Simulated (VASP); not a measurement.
# GdInPt (P-62m) in VASP: single point with PBEsol+U

Aim: the single point of GdInPt with PBEsol+U.

All numbers are computed with VASP 6.6.1; they aren't measurements. Logs are shortened: lines on timing, memory, paths and dates and some standing lists are left out, and cuts for length are marked.

**1. The cell of the first run**

It takes space group P-62m (No. 189, hexagonal). The conventional cell has a = 8.238 Å, b = 8.238 Å, c = 4.308 Å, α = 90.00°, β = 90.00°, γ = 120.00°. Gd (site symmetry m2m) has 5 Pt at 3.30 to 3.36 Å and 6 In at 3.55 to 3.64 Å and 6 Gd at 4.31 to 4.32 Å within 4.4 Å. Within 3.9 Å of In (site symmetry m2m) lie 4 Pt at 2.98 to 3.14 Å and 6 Gd at 3.55 to 3.64 Å and 2 In at 3.57 Å. Within 3.9 Å of Pt (site symmetry -62m) lie 6 In at 2.98 Å and 3 Gd at 3.36 Å. Pt (site symmetry -6) has 3 In at 3.14 Å and 6 Gd at 3.30 Å within 4.1 Å.

**2. Single point, PBEsol+U, collinear spin, ferromagnetic start**

INCAR reads:

```
SYSTEM = GdInPt
  PREC = Accurate
  ENCUT = 520
  EDIFF = 1E-7
  ISMEAR = -1
  SIGMA = 0.1
  LREAL = .FALSE.
  LASPH = .TRUE.
  NELM = 150
  ALGO = Normal
  ISIF = 2
  LWAVE = .FALSE.
  LCHARG = .TRUE.
  ISPIN = 2
  MAGMOM = 7.2 7.2 7.2 0 0 0 0 0 0
  LORBIT = 11
  LMAXMIX = 6
  LDAU = .TRUE.
  LDAUTYPE = 2
  LDAUL = 3 -1 -1
  LDAUU = 6 0 0
  LDAUJ = 0 0 0
  LDAUPRINT = 1
  GGA = PS
  LVHAR = .TRUE.
  NBANDS = 76
  KPAR = 4
```

KPOINTS reads:

```
regular mesh
0
G
  6 6 10
  0 0 0
```

POSCAR reads:

```
GdInPt
1.0
    8.2375079169      0.0000000000      0.0000000000
   -4.1187539585      7.1338911199      0.0000000000
    0.0000000000      0.0000000000      4.3082390000
Gd In Pt
3 3 3
Direct
    0.5924450000      0.5924450000      0.5000000000
    0.0000000000      0.4075550000      0.5000000000
    0.4075550000      0.0000000000      0.5000000000
    0.2504820000      0.2504820000      0.0000000000
    0.0000000000      0.7495180000      0.0000000000
    0.7495180000      0.0000000000      0.0000000000
    0.0000000000      0.0000000000      0.5000000000
    0.3333333300      0.6666666700      0.0000000000
    0.6666666700      0.3333333300      0.0000000000
```

Potentials or basis: VASP PAW PBE potentials, release 64 (Gd, In_d, Pt).

The run is started by

```bash
> cat potpaw_PBE.64/Gd/POTCAR potpaw_PBE.64/In_d/POTCAR potpaw_PBE.64/Pt/POTCAR > POTCAR
> mpirun -np 4 vasp_std > vasp.out
```

OUTCAR:

```text
SYSTEM = GdInPt
   PREC = Accurate
   ENCUT = 520
   EDIFF = 1E-7
   ISMEAR = -1
   LREAL = .FALSE.
   LASPH = .TRUE.
   NELM = 150
   ISIF = 2
   ISPIN = 2
   LORBIT = 11
   GGA = PS

 ion  position               nearest neighbor table
   1  0.592  0.592  0.500-   8 3.30   8 3.30   9 3.30   9 3.30   7 3.36   4 3.55   4 3.55   5 3.64
                             5 3.64   6 3.64   6 3.64
   2  0.000  0.408  0.500-   9 3.30   9 3.30   8 3.30   8 3.30   7 3.36   5 3.55   5 3.55   6 3.64
                             6 3.64   4 3.64   4 3.64
   3  0.408  0.000  0.500-   8 3.30   8 3.30   9 3.30   9 3.30   7 3.36   6 3.55   6 3.55   5 3.64
                             5 3.64   4 3.64   4 3.64
   4  0.250  0.250  0.000-   7 2.98   7 2.98   9 3.14   8 3.14   1 3.55   1 3.55   6 3.57   5 3.57
                             2 3.64   2 3.64   3 3.64   3 3.64
   5  0.000  0.750  0.000-   7 2.98   7 2.98   8 3.14   9 3.14   2 3.55   2 3.55   4 3.57   6 3.57
                             3 3.64   3 3.64   1 3.64   1 3.64
   6  0.750  0.000  0.000-   7 2.98   7 2.98   9 3.14   8 3.14   3 3.55   3 3.55   4 3.57   5 3.57
                             2 3.64   2 3.64   1 3.64   1 3.64
   7  0.000  0.000  0.500-   4 2.98   4 2.98   6 2.98   6 2.98   5 2.98   5 2.98   1 3.36   3 3.36
                             2 3.36
   8  0.333  0.667  0.000-   5 3.14   6 3.14   4 3.14   3 3.30   3 3.30   2 3.30   2 3.30   1 3.30
                             1 3.30
   9  0.667  0.333  0.000-   6 3.14   5 3.14   4 3.14   2 3.30   2 3.30   3 3.30   3 3.30   1 3.30
                             1 3.30

  LATTYP: Found a hexagonal cell.
 ALAT       =     8.2375079169
 C/A-ratio  =     0.5230027143

  Lattice vectors:

 A1 = (   8.2375079169,   0.0000000000,   0.0000000000)
 A2 = (  -4.1187539585,   7.1338911199,   0.0000000000)
 A3 = (   0.0000000000,   0.0000000000,   4.3082390000)

Analysis of symmetry for initial positions (statically):
=====================================================================
 Subroutine PRICEL returns:
 Original cell was already a primitive cell.

 Routine SETGRP: Setting up the symmetry group for a
 hexagonal supercell.

 Subroutine GETGRP returns: Found 12 space group operations
 (whereof 12 operations were pure point group operations)
 out of a pool of 24 trial point group operations.

The static configuration has the point symmetry D_3h.

Analysis of symmetry for dynamics (positions and initial velocities):
=====================================================================
 Subroutine PRICEL returns:
 Original cell was already a primitive cell.

 Routine SETGRP: Setting up the symmetry group for a
 hexagonal supercell.

 Subroutine GETGRP returns: Found 12 space group operations
 (whereof 12 operations were pure point group operations)
 out of a pool of 24 trial point group operations.

The dynamic configuration has the point symmetry D_3h.

Analysis of structural, dynamic, and magnetic symmetry:
[... 165 lines left out ...]
   NGX = 31   NGY = 31   NGZ = 17

atom =   1  type =  1  l = 3

 onsite density matrix

spin component  1
[... 103 lines left out ...]
  o =  0.0009  v =  0.0000  0.0000  0.0000  0.0000  0.0000  0.0000  0.0000 -0.0000  0.0000 -0.0000 -0.0000 -0.7775 -0.0000 -0.6289      0.0000  0.0000  0.0000  0.0000  0.0000  0.0000  0.0000  0.0000  0.0000  0.0000  0.0000  0.0000  0.0000  0.0000
  o =  0.0016  v =  0.0000  0.0000  0.0000  0.0000  0.0000  0.0000  0.0000 -0.0000  0.0000 -0.0000 -0.9889 -0.0000  0.1488  0.0000      0.0000  0.0000  0.0000  0.0000  0.0000  0.0000  0.0000  0.0000  0.0000  0.0000  0.0000  0.0000  0.0000  0.0000
  o =  0.0019  v =  0.0000  0.0000  0.0000  0.0000  0.0000  0.0000  0.0000  0.9824  0.0000  0.1868 -0.0000 -0.0000 -0.0000  0.0000      0.0000  0.0000  0.0000  0.0000  0.0000  0.0000  0.0000  0.0000  0.0000  0.0000  0.0000  0.0000  0.0000  0.0000
  o =  0.0025  v =  0.0000  0.0000  0.0000  0.0000  0.0000  0.0000  0.0000 -0.0000 -0.0000 -0.0000  0.0000 -0.6289 -0.0000  0.7775      0.0000  0.0000  0.0000  0.0000  0.0000  0.0000  0.0000  0.0000  0.0000  0.0000  0.0000  0.0000  0.0000  0.0000
  o =  0.0030  v =  0.0000  0.0000  0.0000  0.0000  0.0000  0.0000  0.0000 -0.0000  1.0000 -0.0000  0.0000 -0.0000 -0.0000  0.0000      0.0000  0.0000  0.0000  0.0000  0.0000  0.0000  0.0000  0.0000  0.0000  0.0000  0.0000  0.0000  0.0000  0.0000
  o =  0.0033  v =  0.0000  0.0000  0.0000  0.0000  0.0000  0.0000  0.0000 -0.0000 -0.0000  0.0000 -0.1488  0.0000 -0.9889 -0.0000      0.0000  0.0000  0.0000  0.0000  0.0000  0.0000  0.0000  0.0000  0.0000  0.0000  0.0000  0.0000  0.0000  0.0000
  o =  0.0035  v =  0.0000  0.0000  0.0000  0.0000  0.0000  0.0000  0.0000  0.1868  0.0000 -0.9824 -0.0000  0.0000 -0.0000 -0.0000      0.0000  0.0000  0.0000  0.0000  0.0000  0.0000  0.0000  0.0000  0.0000  0.0000  0.0000  0.0000  0.0000  0.0000
  o =  0.9910  v = -0.0000 -0.0000  0.0000  0.0000  0.8023 -0.0000  0.5969  0.0000  0.0000  0.0000  0.0000  0.0000  0.0000  0.0000      0.0000  0.0000  0.0000  0.0000  0.0000  0.0000  0.0000  0.0000  0.0000  0.0000  0.0000  0.0000  0.0000  0.0000
  o =  0.9911  v = -0.0000 -0.0000 -0.0000  0.9090 -0.0000 -0.4167  0.0000  0.0000  0.0000  0.0000  0.0000  0.0000  0.0000  0.0000      0.0000  0.0000  0.0000  0.0000  0.0000  0.0000  0.0000  0.0000  0.0000  0.0000  0.0000  0.0000  0.0000  0.0000
  o =  0.9912  v = -0.0000 -0.0000  0.0000  0.0000  0.5969 -0.0000 -0.8023  0.0000  0.0000  0.0000  0.0000  0.0000  0.0000  0.0000      0.0000  0.0000  0.0000  0.0000  0.0000  0.0000  0.0000  0.0000  0.0000  0.0000  0.0000  0.0000  0.0000  0.0000
  o =  0.9912  v =  0.9998  0.0000 -0.0188  0.0000  0.0000  0.0000 -0.0000  0.0000  0.0000  0.0000  0.0000  0.0000  0.0000  0.0000      0.0000  0.0000  0.0000  0.0000  0.0000  0.0000  0.0000  0.0000  0.0000  0.0000  0.0000  0.0000  0.0000  0.0000
  o =  0.9913  v =  0.0000  0.0000  0.0000 -0.4167 -0.0000 -0.9090  0.0000  0.0000  0.0000  0.0000  0.0000  0.0000  0.0000  0.0000      0.0000  0.0000  0.0000  0.0000  0.0000  0.0000  0.0000  0.0000  0.0000  0.0000  0.0000  0.0000  0.0000  0.0000
  o =  0.9913  v = -0.0000  1.0000 -0.0000  0.0000  0.0000  0.0000  0.0000  0.0000  0.0000  0.0000  0.0000  0.0000  0.0000  0.0000      0.0000  0.0000  0.0000  0.0000  0.0000  0.0000  0.0000  0.0000  0.0000  0.0000  0.0000  0.0000  0.0000  0.0000
  o =  0.9915  v = -0.0188 -0.0000 -0.9998 -0.0000  0.0000  0.0000  0.0000  0.0000  0.0000  0.0000  0.0000  0.0000  0.0000  0.0000      0.0000  0.0000  0.0000  0.0000  0.0000  0.0000  0.0000  0.0000  0.0000  0.0000  0.0000  0.0000  0.0000  0.0000

 number of electron     122.9999998 magnetization      22.0860822

 Free energy of the ion-electron system (eV)
  ---------------------------------------------------
  ext. energy  EPLUGINS =         0.00000000
  ---------------------------------------------------
  free energy    TOTEN  =       -70.26886637 eV

  energy without entropy =      -70.06270243  energy(sigma->0) =      -70.16578440

 E-fermi :   4.8296     XC(G=0): -10.3438

 val. band max:        4.8214752498   @ k =   0.3333   0.3333   0.3000
 cond. band min:       4.8308264026   @ k =   0.3333   0.1667   0.4000
 fundamental gap:      0.0093511527
 Fermi energy:         4.8295813573

 spin component 1

 k-point     1 :       0.0000    0.0000    0.0000
  band No.  band energies     occupation
      1     -41.3207      1.00000
      2     -41.3185      1.00000
      3     -41.3185      1.00000
      4     -18.6066      1.00000
      5     -18.6066      1.00000
      6     -18.5863      1.00000
[... 3641 lines left out ...]
     72       7.3673      0.00000
     73       7.3784      0.00000

 [... further k-points ...]

 [bands above 73 left out]

------------------------ aborting loop because EDIFF is reached ----------------------------------------

  FORCE on cell =-STRESS in cart. coord.  units (eV):
  Direction    XX          YY          ZZ          XY          YZ          ZX
  --------------------------------------------------------------------------------------
  -------------------------------------------------------------------------------------
  Total      -24.8295747    -24.8295747    -24.5062871      0.0000000     -0.0000000      0.0000000
  in kB     -157.1295093   -157.1295093   -155.0836412      0.0000000     -0.0000000      0.0000000
  external PRESSURE =    -156.4475533 kB  Pullay stress =       0.0000000 kB

 VOLUME and BASIS-vectors are now :
 -----------------------------------------------------------------------------
  energy-cutoff  :      520.00
  volume of cell :      253.18
      direct lattice vectors                 reciprocal lattice vectors
     8.237507917  0.000000000  0.000000000     0.121395938  0.070087977  0.000000000
    -4.118753959  7.133891120  0.000000000     0.000000000  0.140175955  0.000000000
     0.000000000  0.000000000  4.308239000     0.000000000  0.000000000  0.232113399

 POSITION                                       TOTAL-FORCE (eV/Angst)
 -----------------------------------------------------------------------------------
      2.44014      4.22644      2.15412        -0.010141     -0.017564      0.000000
     -1.67862      2.90745      2.15412        -0.010141      0.017564     -0.000000
      3.35724      0.00000      2.15412         0.020281     -0.000000     -0.000000
      1.03167      1.78691      0.00000        -0.008471     -0.014672      0.000000
     -3.08708      5.34698      0.00000        -0.008471      0.014672     -0.000000
      6.17416      0.00000      0.00000         0.016941     -0.000000     -0.000000
      0.00000      0.00000      2.15412        -0.000000     -0.000000     -0.000000
     -0.00000      4.75593      0.00000        -0.000000      0.000000     -0.000000
      4.11875      2.37796      0.00000        -0.000000      0.000000     -0.000000
 -----------------------------------------------------------------------------------
    total drift:                               -0.000001     -0.000001      0.000000

  FREE ENERGIE OF THE ION-ELECTRON SYSTEM (eV)
  ---------------------------------------------------
  free  energy   TOTEN  =       -70.2688663703 eV

  energy  without entropy=      -70.0627024344  energy(sigma->0) =      -70.16578440

 total charge

# of ion       s       p       d       f       tot
--------------------------------------------------
    1        2.035   5.580   0.433   6.950  14.998
    2        2.035   5.580   0.433   6.950  14.998
    3        2.035   5.580   0.433   6.950  14.998
    4        0.871   0.576   9.849   0.000  11.296
    5        0.871   0.576   9.849   0.000  11.296
    6        0.871   0.576   9.849   0.000  11.296
    7        0.660   0.346   8.047   0.000   9.053
    8        0.691   0.281   8.046   0.000   9.018
    9        0.691   0.281   8.046   0.000   9.018
--------------------------------------------------
tot         10.758  19.375  54.987  20.849 105.970

 magnetization (x)

# of ion       s       p       d       f       tot
--------------------------------------------------
    1        0.000  -0.074   0.117   6.917   6.961
    2        0.000  -0.074   0.117   6.917   6.961
    3        0.000  -0.074   0.117   6.917   6.961
    4       -0.012   0.016   0.001   0.000   0.005
    5       -0.012   0.016   0.001   0.000   0.005
    6       -0.012   0.016   0.001   0.000   0.005
    7       -0.008   0.012  -0.019   0.000  -0.014
    8       -0.014   0.038  -0.067   0.000  -0.044
    9       -0.014   0.038  -0.067   0.000  -0.044
--------------------------------------------------
tot         -0.072  -0.086   0.202  20.752  20.796
```

Wall time 15 min (4 MPI ranks of Intel Xeon 6975P-C (Granite Rapids), shared host); peak memory 1.3 GiB.

Results:

```yaml
Free_energy: -70.2689 eV
Pressure: -15.6 GPa
Largest_force: 0.020 eV/Å
Net_moment: 22.09 μB per cell
Site_moments: Gd +6.96; In +0.01; Pt -0.01, -0.04 (each value once) μB
Valence_electrons_inside_the_program's_atomic_spheres: Gd 15.00; In 11.30; Pt 9.05, 9.02 (each value once)
```

Forces in eV/Å, atoms in the order of the input:
```
Gd  -0.010 -0.018  0.000
Gd  -0.010  0.018  0.000
Gd   0.020  0.000  0.000
In  -0.008 -0.015  0.000
In  -0.008  0.015  0.000
In   0.017  0.000  0.000
Pt   0.000  0.000  0.000
Pt   0.000  0.000  0.000
Pt   0.000  0.000  0.000
```

Levels at points of the mesh, in eV from the Fermi level:
Spin up:
| k point | band 68 | band 69 | band 70 | band 71 | band 72 | band 73 | band 74 | band 75 | band 76 |
| --- | --- | --- | --- | --- | --- | --- | --- | --- | --- |
| (0.00, 0.00, 0.00) | -1.91 | -1.78 | -1.78 | 0.49 | 0.49 | 0.79 | 0.89 | 1.23 | 1.35 |
| (0.50, 0.00, 0.00) | -1.72 | -1.22 | -0.37 | -0.20 | 0.11 | 0.52 | 0.75 | 0.94 | 0.99 |
| (0.00, 0.00, 0.50) | -1.86 | -1.78 | -1.49 | -0.59 | -0.59 | -0.20 | -0.20 | 0.21 | 1.35 |
| (0.50, 0.00, 0.50) | -1.83 | -1.48 | -1.09 | -0.91 | -0.65 | -0.61 | -0.43 | -0.10 | 0.84 |
Spin down:
```tsv
k point	band 48	band 49	band 50	band 51	band 52	band 53
(0.00, 0.00, 0.00)	-1.69	-1.69	1.00	1.00	1.26	1.27
(0.50, 0.00, 0.00)	-1.06	-0.07	0.05	0.31	0.84	1.13
(0.00, 0.00, 0.50)	-1.73	-1.04	-0.39	-0.39	0.00	0.00
(0.50, 0.00, 0.50)	-1.39	-0.86	-0.68	-0.47	-0.12	0.07
```

Eigenvalues of the final occupation matrices:
```
    site  spin  trace                         eigenvalues
site 1 f     1   6.94  0.99 0.99 0.99 0.99 0.99 0.99 0.99
site 1 f     2   0.02  0.00 0.00 0.00 0.00 0.00 0.00 0.00
site 2 f     1   6.94  0.99 0.99 0.99 0.99 0.99 0.99 0.99
site 2 f     2   0.02  0.00 0.00 0.00 0.00 0.00 0.00 0.00
site 3 f     1   6.94  0.99 0.99 0.99 0.99 0.99 0.99 0.99
site 3 f     2   0.02  0.00 0.00 0.00 0.00 0.00 0.00 0.00
```

Caveat: the cell stands under tension; the PAW data sets were made with another functional, which shifts forces and pressure a little; spin-orbit coupling is left out, which moves the levels of the heavy elements. The state reached can hang on the start; a lower one may exist.
